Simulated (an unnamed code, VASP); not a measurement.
# Sb2O5 (Cmcm) in two plane-wave programs, part 2 of 2

Wanted: the spread between two codes on one cell, functional and k mesh. The cell is taken from a series of runs on this material, whose earlier steps may have relaxed, scaled, displaced or heated it; both programs get it as it stands.

VASP 6.6.1 and the unnamed code.

So far: The starting structure; the unnamed code: relaxation of cell and atoms, r2SCAN.

## (3) VASP: relaxation of cell and atoms, r2SCAN

Level of this step: r2SCAN; plane waves and PAW (Sb, O) (VASP).

The same cell, functional, mesh and smearing now go to VASP, with its own data sets.

Lines of VASP's logs that name or quote its potential files are left out.

INCAR reads:

```
SYSTEM = Sb2O5
PREC = Accurate
ENCUT = 660
EDIFF = 1E-07
NELM = 120
ISMEAR = -1
SIGMA = 0.01
LREAL = .FALSE.
ALGO = Normal
METAGGA = R2SCAN
LASPH = .TRUE.
NBANDS = 54
LORBIT = 11
LWAVE = .FALSE.
LCHARG = .FALSE.
ISIF = 3
IBRION = 2
NSW = 80
EDIFFG = -0.005
GGA_COMPAT = .FALSE.
NELMIN = 4
EFERMI = MIDGAP
LMIXTAU = .TRUE.
KPAR = 4
```

POSCAR reads:

```
Sb2O5
1.0
    1.9652390000     -5.0330860000      0.0000000000
    1.9652390000      5.0330860000      0.0000000000
    0.0000000000      0.0000000000      9.6807020000
Sb O
4 10
Direct
    0.6349674931      0.3650325069      0.5646225863
    0.3650325069      0.6349674931      0.4353774137
    0.3650325069      0.6349674931      0.0646225863
    0.6349674931      0.3650325069      0.9353774137
    0.7071706542      0.2928288369      0.7499999484
    0.4496279221      0.5503720779      0.6192959973
    0.1835801137      0.8164198863      0.5366237903
    0.8164198863      0.1835801137      0.4633761064
    0.5503720779      0.4496279221      0.3807040027
    0.2928288369      0.7071706542      0.2499999484
    0.5503720779      0.4496279221      0.1192959973
    0.4496279221      0.5503720779      0.8807040027
    0.8164198863      0.1835801137      0.0366237903
    0.1835801137      0.8164198863      0.9633761064
```

KPOINTS reads:

```
Automatic mesh
0
Gamma
7 7 3
0 0 0
```

The projector-augmented-wave data sets are Sb and O (PBE family, release 64).

Run with:

```console
> mpirun -np 4 vasp_std
```

Numbers of over 12 decimals in the logs are rounded to 6 here.

What it wrote:

```text
[banner, memory and clock lines left out]
running    4 mpi-ranks, on    1 nodes
 distrk:  each k-point on    1 cores,    4 groups
 distr:  one band on    1 cores,    1 groups

 POSCAR found type information on POSCAR SbO
 POSCAR found :  2 types and      14 ions
|                                                                             |
|               ----> ADVICE to this user running VASP <----                  |
|                                                                             |
|     You enforced a specific xc type in the INCAR file but a different       |
|     [... a line on the potential file left out ...]
|     I HOPE YOU KNOW WHAT YOU ARE DOING!                                     |
|                                                                             |

 LDA part: xc-table for (None), standard interpolation
 POSCAR, INCAR and KPOINTS ok, starting setup
 FFT: planning ... GRIDC
 FFT: planning ... GRID_SOFT
 FFT: planning ... GRID
 WAVECAR not read
 entering main loop
       N       E                     dE             d eps       ncg     rms          rms(c)
DAV:   1     0.660362606079E+03    0.66036E+03   -0.44474E+04  3456   0.168E+03
DAV:   2    -0.147608076210E+03   -0.80797E+03   -0.77880E+03  4452   0.341E+02
DAV:   3    -0.220178253643E+03   -0.72570E+02   -0.71749E+02  4104   0.120E+02
DAV:   4    -0.221476073496E+03   -0.12978E+01   -0.12921E+01  4112   0.172E+01
DAV:   5    -0.221505415403E+03   -0.29342E-01   -0.29318E-01  4084   0.257E+00    0.259E+01
DAV:   6    -0.193460499648E+03    0.28045E+02   -0.41834E+01  3884   0.266E+01    0.122E+01
DAV:   7    -0.183286829228E+03    0.10174E+02   -0.44198E+00  3930   0.110E+01    0.499E+00
DAV:   8    -0.190247699732E+03   -0.69609E+01   -0.18370E+00  3540   0.807E+00    0.228E+00
DAV:   9    -0.180028180413E+03    0.10220E+02   -0.21543E+00  3528   0.700E+00    0.127E+00
DAV:  10    -0.181182184318E+03   -0.11540E+01   -0.38587E-01  3870   0.340E+00    0.655E-01
DAV:  11    -0.181356865005E+03   -0.17468E+00   -0.54930E-02  4010   0.120E+00    0.218E-01
DAV:  12    -0.181741014836E+03   -0.38415E+00   -0.25888E-01  3566   0.346E+00    0.131E-01
DAV:  13    -0.181763754245E+03   -0.22739E-01   -0.10506E-02  3842   0.680E-01    0.143E-01
DAV:  14    -0.181784277768E+03   -0.20524E-01   -0.58708E-03  3674   0.558E-01    0.778E-02
DAV:  15    -0.181785528456E+03   -0.12507E-02   -0.22496E-03  3686   0.349E-01    0.311E-02
DAV:  16    -0.181785793604E+03   -0.26515E-03   -0.54832E-04  3564   0.172E-01    0.285E-02
DAV:  17    -0.181786291028E+03   -0.49742E-03   -0.52720E-04  3630   0.154E-01    0.160E-02
DAV:  18    -0.181786367874E+03   -0.76846E-04   -0.17759E-05  4174   0.268E-02    0.852E-03
DAV:  19    -0.181786417464E+03   -0.49590E-04   -0.13287E-05  3684   0.269E-02    0.453E-03
DAV:  20    -0.181786419877E+03   -0.24129E-05   -0.22979E-06  4116   0.919E-03    0.104E-03
DAV:  21    -0.181786420768E+03   -0.89047E-06   -0.10035E-06  3772   0.662E-03    0.107E-03
DAV:  22    -0.181786421702E+03   -0.93417E-06   -0.24688E-07  2808   0.355E-03    0.377E-04
DAV:  23    -0.181786421889E+03   -0.18688E-06   -0.79381E-08  2446   0.197E-03    0.126E-04
DAV:  24    -0.181786421921E+03   -0.31744E-07   -0.17830E-08  2232   0.106E-03
   1 F= -.18178642E+03 E0= -.18178642E+03  d E =-.181786E+03
[... from here on, the cycles between the ionic steps are left out ...]
   2 F= -.18178643E+03 E0= -.18178643E+03  d E =-.480963E-05
   3 F= -.18178647E+03 E0= -.18178647E+03  d E =-.522487E-04
   4 F= -.18178651E+03 E0= -.18178651E+03  d E =-.402064E-04
   5 F= -.18178651E+03 E0= -.18178651E+03  d E =-.407712E-04
   6 F= -.18178653E+03 E0= -.18178653E+03  d E =-.562418E-04
   7 F= -.18178653E+03 E0= -.18178653E+03  d E =-.224467E-05
   8 F= -.18178654E+03 E0= -.18178654E+03  d E =-.117929E-04
   9 F= -.18178654E+03 E0= -.18178654E+03  d E =-.117196E-04
 curvature:  -0.48 expect dE=-0.104E-04 dE for cont linesearch -0.124E-07
 trial: gam= 0.36851 g(F)=  0.151E-04 g(S)=  0.676E-05 ort = 0.163E-05 (trialstep = 0.809E+00)
 search vector abs. value=  0.369E-04
 bond charge predicted
       N       E                     dE             d eps       ncg     rms          rms(c)
DAV:   1    -0.181786558187E+03   -0.15999E-04   -0.57065E-03  3456   0.380E-01    0.313E-02
DAV:   2    -0.181786548808E+03    0.93785E-05   -0.15234E-04  3970   0.609E-02    0.113E-02
DAV:   3    -0.181786548942E+03   -0.13390E-06   -0.11903E-05  3504   0.212E-02    0.518E-03
DAV:   4    -0.181786548525E+03    0.41750E-06   -0.44809E-06  3456   0.140E-02    0.234E-03
DAV:   5    -0.181786547722E+03    0.80218E-06   -0.54006E-06  3456   0.164E-02    0.753E-04
DAV:   6    -0.181786551069E+03   -0.33467E-05   -0.17803E-06  3480   0.877E-03    0.519E-04
DAV:   7    -0.181786551151E+03   -0.82290E-07   -0.59602E-08  2556   0.160E-03
  10 F= -.18178655E+03 E0= -.18178655E+03  d E =-.902070E-05
 trial-energy change:   -0.000009  1 .order   -0.000009   -0.000018    0.000000
 step:   0.7891(harm=  0.7891)  dis= 0.00042  next Energy=  -181.786551 (dE=-0.884E-05)
 reached required accuracy - stopping structural energy minimisation
```

Parts of OUTCAR (step 3):

```text
ion  position               nearest neighbor table
   1  0.635  0.365  0.565-   5 1.94   6 1.94   9 1.97   7 2.04   7 2.04   8 2.07   2 2.99   2 3.28
                             2 3.28   4 3.59
   2  0.365  0.635  0.435-  10 1.94   9 1.94   6 1.97   8 2.04   8 2.04   7 2.07   1 2.99   1 3.28
                             1 3.28   3 3.59
   3  0.365  0.635  0.065-  10 1.94  11 1.94  12 1.97  13 2.04  13 2.04  14 2.07   4 2.99   4 3.28
                             4 3.28   2 3.59
   4  0.635  0.365  0.935-   5 1.94  12 1.94  11 1.97  14 2.04  14 2.04  13 2.07   3 2.99   3 3.28
                             3 3.28   1 3.59
   5  0.707  0.293  0.750-   1 1.94   4 1.94
   6  0.450  0.550  0.619-   1 1.94   2 1.97
   7  0.184  0.816  0.537-   1 2.04   1 2.04   2 2.07
   8  0.816  0.184  0.463-   2 2.04   2 2.04   1 2.07
   9  0.550  0.450  0.381-   2 1.94   1 1.97
  10  0.293  0.707  0.250-   3 1.94   2 1.94
  11  0.550  0.450  0.119-   3 1.94   4 1.97
  12  0.450  0.550  0.881-   4 1.94   3 1.97
  13  0.816  0.184  0.037-   3 2.04   3 2.04   4 2.07
  14  0.184  0.816  0.963-   4 2.04   4 2.04   3 2.07

  LATTYP: Found a base centered orthorhombic cell.
 ALAT       =     3.9304780000
 B/A-ratio  =     2.5610554238
 C/A-ratio  =     2.4629833827

 Subroutine GETGRP returns: Found  8 space group operations
 (whereof  4 operations were pure point group operations)

The static configuration has the point symmetry C_2h.
 The point group associated with its full space group is D_2h.

 Found     32 irreducible k-points:

   k-points           NKPTS =     32   k-points in BZ     NKDIM =     32   number of bands    NBANDS=     54

   dimension x,y,z NGX =    48 NGY =   48 NGZ =   84
   dimension x,y,z NGXF=    96 NGYF=   96 NGZF=  168

   ENCUT  =  660.0 eV  48.51 Ry    6.96 a.u.  11.32 11.32 20.28*2*pi/ulx,y,z

   NELECT =      80.0000    total number of electrons

 k-points in reciprocal lattice and weights: Automatic mesh
   0.00000000  0.00000000  0.00000000       0.007
   0.14285714  0.00000000  0.00000000       0.027
   0.28571429 -0.00000000  0.00000000       0.027
   0.42857143  0.00000000  0.00000000       0.027
   0.14285714  0.14285714  0.00000000       0.014
   0.28571429  0.14285714  0.00000000       0.027
   0.42857143  0.14285714  0.00000000       0.027
  -0.42857143  0.14285714  0.00000000       0.027
  -0.28571429  0.14285714  0.00000000       0.027
[...]
0.42857143  0.42857143  0.33333333       0.027
  -0.42857143  0.42857143  0.33333333       0.027

 average (electrostatic) potential at core
       1 -94.4483       2 -94.4483       3 -94.4483       4 -94.4483       5 -74.1216
       6 -73.6268       7 -74.9718       8 -74.9718       9 -73.6268      10 -74.1216
      11 -73.6268      12 -73.6268      13 -74.9718      14 -74.9718

 E-fermi :   4.2577

 k-point     1 :       0.0000    0.0000    0.0000
  band No.  band energies     occupation
    ...
     36       2.2351      2.00000
     37       2.2691      2.00000
     38       2.4510      2.00000
     39       2.7576      2.00000
     40       3.6686      2.00000
     41       4.7829      0.00000
     42       7.0599      0.00000
     43       7.5472      0.00000
     44       9.1518      0.00000
     45      10.2167      0.00000
    ...

 k-point     2 :       0.1429    0.0000    0.0000
  band No.  band energies     occupation
    ...
     36       2.2752      2.00000
     37       2.2832      2.00000
     38       2.4277      2.00000
     39       2.7560      2.00000
     40       3.6759      2.00000
     41       5.3779      0.00000
     42       7.3195      0.00000
     43       7.6142      0.00000
     44       9.1928      0.00000
     45      10.3814      0.00000
    ...

 k-point     3 :       0.2857   -0.0000    0.0000
  band No.  band energies     occupation
    ...
     36       2.3288      2.00000
     37       2.4188      2.00000
     38       2.5218      2.00000
     39       2.7625      2.00000
     40       3.6968      2.00000
     41       6.5875      0.00000
     42       7.8005      0.00000
     43       8.0697      0.00000
     44       9.2522      0.00000
     45      10.7993      0.00000
    ...

  Total        0.0301067      0.0077430      0.0010807      0.0000000      0.0000000      0.0000000
  in kB        0.2519991      0.0648107      0.0090454      0.0000000      0.0000000      0.0000000
  external PRESSURE =       0.1086184 kB  Pullay stress =       0.0000000 kB

  energy-cutoff  :      660.00
  volume of cell :      191.41
      direct lattice vectors                 reciprocal lattice vectors
     1.965560994 -5.033010462 -0.000000000     0.254380302 -0.099344121 -0.000000000
     1.965560994  5.033010462  0.000000000     0.254380302  0.099344121  0.000000000
     0.000000000 -0.000000000  9.674550216     0.000000000 -0.000000000  0.103363978

 POSITION                                       TOTAL-FORCE (eV/Angst)
 -----------------------------------------------------------------------------------
      1.96556     -1.35908      5.46272        -0.000000     -0.001033      0.003383
      1.96556      1.35908      4.21183        -0.000000      0.001033     -0.003383
      1.96556      1.35908      0.62544        -0.000000      0.001033      0.003383
      1.96556     -1.35908      9.04911        -0.000000     -0.001033     -0.003383
      1.96556     -2.08900      7.25591        -0.000000     -0.000648     -0.000000
      1.96556      0.50627      5.99207        -0.000000      0.001693      0.001976
      1.96556      3.18467      5.19173        -0.000000      0.001641      0.001019
      1.96556     -3.18467      4.48282        -0.000000     -0.001641     -0.001019
      1.96556     -0.50627      3.68248        -0.000000     -0.001693     -0.001976
      1.96556      2.08900      2.41864         0.000000      0.000648     -0.000000
      1.96556     -0.50627      1.15480        -0.000000     -0.001693      0.001976
      1.96556      0.50627      8.51975        -0.000000      0.001693     -0.001976
      1.96556     -3.18467      0.35445        -0.000000     -0.001641      0.001019
      1.96556      3.18467      9.32010        -0.000000      0.001641     -0.001019
 -----------------------------------------------------------------------------------
    total drift:                                0.002623     -0.000000      0.003800

  FREE ENERGIE OF THE ION-ELECTRON SYSTEM (eV)
  ---------------------------------------------------
  free  energy   TOTEN  =      -181.7865511513 eV

  energy  without entropy=     -181.7865511513  energy(sigma->0) =     -181.78655115

 reached required accuracy - stopping structural energy minimisation

 total charge
# of ion       s       p       d       tot
------------------------------------------
    1        0.891   1.016   0.287   2.194
    2        0.891   1.016   0.287   2.194
    3        0.891   1.016   0.287   2.194
    4        0.891   1.016   0.287   2.194
    5        1.570   3.507   0.000   5.077
    6        1.593   3.461   0.000   5.054
    7        1.568   3.548   0.000   5.116
    8        1.568   3.548   0.000   5.116
    9        1.593   3.461   0.000   5.054
   10        1.570   3.507   0.000   5.077
   11        1.593   3.461   0.000   5.054
   12        1.593   3.461   0.000   5.054
   13        1.568   3.548   0.000   5.116
   14        1.568   3.548   0.000   5.116
--------------------------------------------------
tot         19.349  39.111   1.147  59.607

[... 3 further parts left out ...]
```

The run keeps the 8 symmetry operations of its start, so it cannot find a distortion of lower symmetry.

## (4) Side by side

Known differences besides the potentials themselves: VASP keeps PBE cores, the unnamed code makes them for the functional; the data sets hold 120 valence electrons in the unnamed code (on its PAW soft_1 files) and 80 in VASP; the cutoff is 500 eV in the unnamed code and 660 eV in VASP; the unnamed code adds a Pulay correction to the stress that steers its cell, VASP none. Total energies have different zeros and are not compared.

The two programs side by side:

| quantity | unnamed code | VASP | difference |
| --- | --- | --- | --- |
| volume (Å³) | 191.85 | 191.41 | +0.23 % |
| edge a after relaxation, in the typed setting (Å) | 5.408 | 5.403 | +0.08 % |
| edge c after relaxation, in the typed setting (Å) | 9.681 | 9.675 | +0.06 % |

## (5) Results

* difference in volume (relaxation of cell and atoms, r2SCAN): 0.23 %

The difference in volume is 0.23 % (relaxation of cell and atoms, r2SCAN), within the 1.2 % picked in this series as the mark of a large difference, as far as the stopping tolerances let one tell. The data sets hold unlike numbers of valence electrons (120 in the unnamed code and 80 in VASP), so part of the differences may come from the potentials. How closely two codes agree says nothing of how well the functional describes the real material.

[Lines on the potential files, build, host, timing and source positions are cut from VASP's logs without a mark.]

[Logs are printed without paths, hosts, clocks, repeated set-up lines and the standing remarks that a program may print on its own settings, such as how far it seeks lower states.]

[Hosts, paths, dates, database ids (printed as entryN), source tags and the programs' standing remarks are cut or masked in the printed files.]

[VASP runs that did not converge can be left out without a line of their own.]
